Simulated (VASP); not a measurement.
# YAu (R3m) in VASP: a series of runs

Runs on YAu. Level: r2SCAN. Tasks: single point.

All numbers are computed with VASP 6.6.1; they aren't measurements. Logs are shortened: lines on timing, memory, paths and dates and some standing lists are left out, and cuts for length are marked.

## 1. The cell of the first run

The structure is trigonal, space group R3m (No. 160). The conventional cell has a = 5.033 Å, b = 5.033 Å, c = 6.164 Å, α = 90.00°, β = 90.00°, γ = 120.00°. Around Y (site symmetry 3m) lie 7 Au at 2.78 to 3.19 Å. Au (site symmetry 3m) has 7 Y at 2.78 to 3.19 Å as nearest neighbours.

## 2. Single point, r2SCAN (all Au atoms moved -0.300 Å, as atom 2 along Cartesian [1 1 1])

Input file POSCAR:

```
YAu
1.0
    3.5590000000      0.0000000000      0.0000000000
    0.0000000000      3.5590000000      0.0000000000
    0.0000000000      0.0000000000      3.5590000000
Y Au
1 1
Direct
    0.5000000000      0.5000000000      0.5000000000
   -0.0486667830     -0.0486667830     -0.0486667830
```

Input file INCAR.step1:

```
SYSTEM = YAu
ALGO = Normal ; EDIFF = 1E-4
ENCUT = 520 ; GGA = PE
ISMEAR = 0 ; LASPH = .True.
LCHARG = .False. ; LREAL = .False.
LWAVE = .True. ; NBANDS = 18
NELM = 100 ; PREC = Accurate
SIGMA = 0.15
```

Input file INCAR.step2:

```
SYSTEM = YAu
ALGO = Normal ; EDIFF = 1E-6
ENCUT = 520 ; ISIF = 2
ISMEAR = 0 ; ISTART = 1
LASPH = .True. ; LCHARG = .False.
LMIXTAU = .True. ; LREAL = .False.
LWAVE = .False. ; METAGGA = R2SCAN
NBANDS = 18 ; NELM = 100
PREC = Accurate ; SIGMA = 0.15
```

Input file KPOINTS:

```
k-points
0
Gamma
  14 14 14
  0 0 0
```

Potentials or basis: VASP PAW PBE potentials, release 64 (Y_sv, Au).

On the command line:

```bash
$ cat potpaw_PBE.64/Y_sv/POTCAR potpaw_PBE.64/Au/POTCAR > POTCAR
$ cp INCAR.step1 INCAR
$ mpirun -np 1 vasp_std > vasp.out
$ cp INCAR.step2 INCAR
$ mpirun -np 1 vasp_std > vasp.out
```

OUTCAR:

```text
SYSTEM = YAu
   EDIFF = 1E-6
   ENCUT = 520
   ISIF = 2
   ISMEAR = 0
   ISTART = 1
   LASPH = .True.
   LREAL = .False.
   METAGGA = R2SCAN
   NELM = 100
   PREC = Accurate

 ion  position               nearest neighbor table
   1  0.500  0.500  0.500-   2 2.78   2 3.00   2 3.00   2 3.00   2 3.19   2 3.19   2 3.19   2 3.38

   2  0.951  0.951  0.951-   1 2.78   1 3.00   1 3.00   1 3.00   1 3.19   1 3.19   1 3.19   1 3.38

  LATTYP: Found a simple cubic cell.
 ALAT       =     3.5590000000

  Lattice vectors:

 A1 = (   3.5590000000,   0.0000000000,   0.0000000000)
 A2 = (   0.0000000000,   3.5590000000,   0.0000000000)
 A3 = (   0.0000000000,   0.0000000000,   3.5590000000)

Analysis of symmetry for initial positions (statically):
=====================================================================
 Subroutine PRICEL returns:
 Original cell was already a primitive cell.

 Routine SETGRP: Setting up the symmetry group for a
 simple cubic supercell.

 Subroutine GETGRP returns: Found  6 space group operations
 (whereof  6 operations were pure point group operations)
 out of a pool of 48 trial point group operations.

The static configuration has the point symmetry C_3v.

Analysis of symmetry for dynamics (positions and initial velocities):
=====================================================================
 Subroutine PRICEL returns:
 Original cell was already a primitive cell.

 Routine SETGRP: Setting up the symmetry group for a
 simple cubic supercell.

 Subroutine GETGRP returns: Found  6 space group operations
 (whereof  6 operations were pure point group operations)
 out of a pool of 48 trial point group operations.

The dynamic configuration has the point symmetry C_3v.

 Subroutine INISYM returns: Found  6 space group operations
 (whereof  6 operations are pure point group operations),
 and found     1 'primitive' translations

----------------------------------------------------------------------------------------

                                     Primitive cell

  volume of cell :      45.0800

  direct lattice vectors                    reciprocal lattice vectors
     3.559000000  0.000000000  0.000000000     0.280977803  0.000000000  0.000000000
     0.000000000  3.559000000  0.000000000     0.000000000  0.280977803  0.000000000
     0.000000000  0.000000000  3.559000000     0.000000000  0.000000000  0.280977803

  length of vectors
     3.559000000  3.559000000  3.559000000     0.280977803  0.280977803  0.280977803

  position of ions in fractional coordinates (direct lattice)
     0.500000000  0.500000000  0.500000000
     0.951333217  0.951333217  0.951333217

  ion indices of the primitive-cell ions
   primitive index   ion index
                 1           1
                 2           2

----------------------------------------------------------------------------------------

 KPOINTS: k-points

Automatic generation of k-mesh.
 Grid dimensions read from file:
 generate k-points for:   14   14   14

 Generating k-lattice:

  Cartesian coordinates                     Fractional coordinates (reciprocal lattice)
     0.020069843  0.000000000  0.000000000     0.071428571  0.000000000  0.000000000
     0.000000000  0.020069843  0.000000000     0.000000000  0.071428571  0.000000000
     0.000000000  0.000000000  0.020069843     0.000000000  0.000000000  0.071428571

  Length of vectors
     0.020069843  0.020069843  0.020069843

  Shift w.r.t. Gamma in fractional coordinates (k-lattice)
     0.000000000  0.000000000  0.000000000

 Subroutine IBZKPT returns following result:
 ===========================================

 Found    288 irreducible k-points:

 Following reciprocal coordinates:
            Coordinates               Weight
  0.000000  0.000000  0.000000      1.000000
  0.071429  0.000000  0.000000      6.000000
  0.142857  0.000000  0.000000      6.000000
  0.214286  0.000000  0.000000      6.000000
  0.285714  0.000000  0.000000      6.000000
  0.357143  0.000000  0.000000      6.000000
[... 16 lines left out ...]
 -0.142857  0.142857  0.000000      6.000000
  0.214286  0.142857  0.000000     12.000000
 [... further k-points ...]
   k-points           NKPTS =    288   k-points in BZ     NKDIM =    288   number of bands    NBANDS=     18
   number of dos      NEDOS =    301   number of ions     NIONS =      2
   total plane-waves  NPLWV =  21952
   dimension x,y,z NGX =    28 NGY =   28 NGZ =   28
   dimension x,y,z NGXF=    56 NGYF=   56 NGZF=   56
   ions per type =               1   1
   NGX,Y,Z   is equivalent  to a cutoff of  13.08, 13.08, 13.08 a.u.
   NGXF,Y,Z  is equivalent  to a cutoff of  26.16, 26.16, 26.16 a.u.
 SYSTEM =  YAu
   PREC   = accura    normal or accurate (medium, high low for compatibility)
   ISTART =      1    job   : 0-new  1-cont  2-samecut
   ICHARG =      0    charge: 1-file 2-atom 10-const
   ISPIN  =      1    spin polarized calculation?
   LNONCOLLINEAR =      F non collinear calculations
   LSORBIT =      F    spin-orbit coupling
   LASPH  =      T    aspherical Exc in radial PAW
   ENCUT  =  520.0 eV  38.22 Ry    6.18 a.u.   6.62  6.62  6.62*2*pi/ulx,y,z
   NELM   =    100;   NELMIN=  2; NELMDL=  0     # of ELM steps
   EDIFF  = 0.1E-05   stopping-criterion for ELM
   LREAL  =      F    real-space projection
   EDIFFG = 0.1E-04   stopping-criterion for IOM
   NSW    =      0    number of steps for IOM
   IBRION =     -1    ionic relax: 0-MD 1-quasi-New 2-CG
   NFREE  =      0    steps in history (QN), initial steepest desc. (CG)
   ISIF   =      2    stress and relaxation
   ISYM   =      2    0-nonsym 1-usesym 2-fastsym
   POTIM  = 0.5000    time-step for ionic-motion
   TEBEG  =    0.0;   TEEND  =   0.0 temperature during run
   PSTRESS=    0.0 pullay stress
   NELECT =      22.0000    total number of electrons
   NUPDOWN=      -1.0000    fix difference up-down
   EMIN   =  10.00;   EMAX   =-10.00  energy-range for DOS
   EFERMI =   0.00;   METHOD = LEGACY
   ISMEAR =     0;   SIGMA  =   0.15  broadening in eV -4-tet -1-fermi 0-gaus
   EFERMI_NEDOS =   21; number of points for ismear=-14 and -15
   IALGO  =     38    algorithm
   IMIX   =      4    mixing-type and parameters
     AMIX     =   0.40;   BMIX     =  1.00
     AMIX_MAG =   1.60;   BMIX_MAG =  1.00
  volume/ion in A,a.u.               =      22.54       152.11
  Fermi-wavevector in a.u.,A,eV,Ry     =   1.288905  2.435678 22.603050  1.661277
  Thomas-Fermi vector in A             =   2.420831
   LORBIT       =      0    0 simple, 1 ext, 2 COOP (PROOUT), +10 PAW based schemes
   METAGGA = R2SCAN    functional components
   LHFCALC =     F    Hartree Fock is set to
   AEXX    =    0.0000 exact exchange contribution
   IVDW    =     0    specifies the selected vdW correction
   LEPSILON=     F    determine dielectric tensor
   LRPA    =     F    only Hartree local field effects (RPA)
 non-spin polarized calculation
 Gauss-broadening in eV      SIGMA  =   0.15
  energy-cutoff  :      520.00
  volume of cell :       45.08
 maximum number of plane-waves:      1237
   NGX = 13   NGY = 13   NGZ = 13

 number of electron      22.0000001 magnetization

 Free energy of the ion-electron system (eV)
  ---------------------------------------------------
  ext. energy  EPLUGINS =         0.00000000
  ---------------------------------------------------
  free energy    TOTEN  =       -72.62612988 eV

  energy without entropy =      -72.61509492  energy(sigma->0) =      -72.62061240

 E-fermi :   6.3760     XC(G=0): -11.8434

 val. band max:        6.3728143242   @ k =   0.5000   0.5000   0.0000
 cond. band min:       6.3766825073   @ k =   0.2857   0.1429   0.1429
 fundamental gap:      0.0038681831
 Fermi energy:         6.3760338710

 k-point     1 :       0.0000    0.0000    0.0000
  band No.  band energies     occupation
      1     -38.1820      2.00000
      2     -17.4015      2.00000
      3     -17.3779      2.00000
      4     -17.3779      2.00000
      5      -1.5691      2.00000
      6       0.2764      2.00000
[... 10 lines left out ...]
     17      12.6437      0.00000
     18      12.6437      0.00000

 k-point     2 :       0.0714    0.0000    0.0000
  band No.  band energies     occupation
      1     -38.1807      2.00000
      2     -17.4114      2.00000
      3     -17.3858      2.00000
      4     -17.3766      2.00000
      5      -1.4821      2.00000
      6       0.2912      2.00000
[... 10 lines left out ...]
     17      13.0560      0.00000
     18      13.1099      0.00000

 k-point     3 :       0.1429    0.0000    0.0000
  band No.  band energies     occupation
      1     -38.1770      2.00000
      2     -17.4592      2.00000
      3     -17.3872      2.00000
      4     -17.3729      2.00000
      5      -1.2281      2.00000
      6       0.3336      2.00000
[... 10 lines left out ...]
     17      13.8789      0.00000
     18      14.0648      0.00000

 k-point     4 :       0.2143    0.0000    0.0000
  band No.  band energies     occupation
      1     -38.1716      2.00000
      2     -17.5332      2.00000
      3     -17.3834      2.00000
      4     -17.3676      2.00000
      5      -0.8324      2.00000
      6       0.3976      2.00000
[... 375 lines left out ...]
      4     -17.3744      2.00000
      5      -0.9164      2.00000
      6       0.4427      2.00000
[... 10 lines left out ...]
     17      13.1297      0.00000
     18      14.8344      0.00000

 k-point    23 :      -0.1429    0.1429    0.0000
  band No.  band energies     occupation
      1     -38.1721      2.00000
      2     -17.4559      2.00000
      3     -17.4470      2.00000
      4     -17.3741      2.00000
      5      -0.9172      2.00000
      6       0.4415      2.00000
[... 10 lines left out ...]
     17      13.0675      0.00000
     18      14.7908      0.00000

 k-point    24 :       0.2143    0.1429    0.0000
  band No.  band energies     occupation
      1     -38.1668      2.00000
      2     -17.5285      2.00000
      3     -17.4407      2.00000
      4     -17.3693      2.00000
      5      -0.5655      2.00000
      6       0.5203      2.00000
[... 10 lines left out ...]
     17      13.7614      0.00000
     18      15.6058      0.00000

 [... further k-points ...]
[... 5 lines left out ...]
  --------------------------------------------------------------------------------------
  -------------------------------------------------------------------------------------
  Total        1.2916069      1.2916069      1.2916069      0.4334824      0.4334824      0.4334824
  in kB       45.9046815     45.9046815     45.9046815     15.4062893     15.4062893     15.4062893
  external PRESSURE =      45.9046815 kB  Pullay stress =       0.0000000 kB

 VOLUME and BASIS-vectors are now :
 -----------------------------------------------------------------------------
  energy-cutoff  :      520.00
  volume of cell :       45.08
      direct lattice vectors                 reciprocal lattice vectors
     3.559000000  0.000000000  0.000000000     0.280977803  0.000000000  0.000000000
     0.000000000  3.559000000  0.000000000     0.000000000  0.280977803  0.000000000
     0.000000000  0.000000000  3.559000000     0.000000000  0.000000000  0.280977803

 POSITION                                       TOTAL-FORCE (eV/Angst)
 -----------------------------------------------------------------------------------
      1.77950      1.77950      1.77950        -0.571512     -0.571512     -0.571512
      3.38579      3.38579      3.38579         0.571512      0.571512      0.571512
 -----------------------------------------------------------------------------------
    total drift:                                0.000344      0.000344      0.000344

  FREE ENERGIE OF THE ION-ELECTRON SYSTEM (eV)
  ---------------------------------------------------
  free  energy   TOTEN  =       -72.6261298789 eV

  energy  without entropy=      -72.6150949169  energy(sigma->0) =      -72.62061240
```

Run time: 4.6 min. Hardware: 1 thread of Intel Xeon 6975P-C (Granite Rapids), shared host; peak memory 0.4 GiB.

Results:

| Quantity | Value |
| --- | --- |
| Free energy | -72.6261 eV |
| Pressure | 4.6 GPa |
| Largest force | 0.990 eV/Å |
| Band gap on the k mesh | none (metal or under the smearing width) |

Forces on the atoms (eV/Å):
```
Y   -0.572 -0.572 -0.572
Au   0.572  0.572  0.572
```

Caveat: the PAW data sets were made with another functional, which shifts forces and pressure a little. Spin-orbit coupling is left out, which matters for the levels of Au.

## 3. Single point, r2SCAN (all Au atoms moved +0.225 Å, as atom 2 along Cartesian [1 1 1])

Changes to POSCAR since step 2:

```diff
@@ -9,2 +9,2 @@
     0.5000000000      0.5000000000      0.5000000000
-   -0.0486667830     -0.0486667830     -0.0486667830
+    0.0365000873      0.0365000873      0.0365000873
```

Input file INCAR.step1:

```
PREC = Accurate ; ENCUT = 520
ISMEAR = 0 ; SIGMA = 0.15
LREAL = False ; LASPH = True
NELM = 100 ; NBANDS = 18
GGA = PE ; ALGO = Normal
EDIFF = 1E-4 ; LWAVE = True
LCHARG = False
```

Input file INCAR.step2:

```
PREC = Accurate ; ENCUT = 520
EDIFF = 1E-6 ; ISMEAR = 0
SIGMA = 0.15 ; LREAL = False
LASPH = True ; NELM = 100
ALGO = Normal ; ISIF = 2
LWAVE = False ; LCHARG = False
METAGGA = R2SCAN ; LMIXTAU = True
NBANDS = 18 ; ISTART = 1
```

Input file KPOINTS:

```
regular mesh
0
Gamma
  14 14 14
```

Potentials or basis: VASP PAW PBE potentials, release 64 (Y_sv, Au).

On the command line:

```bash
$ cat potpaw_PBE.64/Y_sv/POTCAR potpaw_PBE.64/Au/POTCAR > POTCAR
$ cp INCAR.step1 INCAR
$ mpirun -np 1 vasp_std > vasp.out
$ cp INCAR.step2 INCAR
$ mpirun -np 1 vasp_std > vasp.out
```

It took 4.5 min on 1 thread of Intel Xeon 6975P-C (Granite Rapids), shared host; peak memory 0.4 GiB.

Results (log left out):

* Free energy: -72.6879 eV
* Pressure: 3.5 GPa
* Largest force: 0.670 eV/Å
* Band gap on the k mesh: none (metal or under the smearing width)

Forces in eV/Å, atoms in the order of the input:
```
Y    0.387  0.387  0.387
Au  -0.387 -0.387 -0.387
```

Stress tensor (GPa, compression positive):
```
3.55 0.84 0.84
0.84 3.55 0.84
0.84 0.84 3.55
```

Levels at points of the mesh, in eV from the Fermi level:
| k point | band 8 | band 9 | band 10 | band 11 | band 12 | band 13 | band 14 | band 15 |
| --- | --- | --- | --- | --- | --- | --- | --- | --- |
| (0.00, 0.00, 0.00) | -4.84 | -4.76 | -4.76 | 1.05 | 1.05 | 4.67 | 4.67 | 4.75 |
| (0.50, 0.00, 0.00) | -4.99 | -4.67 | -3.44 | -3.18 | 0.37 | 1.58 | 1.62 | 4.31 |
| (0.50, 0.50, 0.00) | -5.33 | -4.06 | -3.00 | 0.03 | 0.11 | 1.78 | 3.91 | 3.94 |
| (0.50, 0.50, 0.50) | -4.03 | -4.03 | -2.01 | -1.87 | -1.87 | 0.07 | 5.75 | 5.75 |

Caveat: the PAW data sets were made with another functional, which shifts forces and pressure a little.
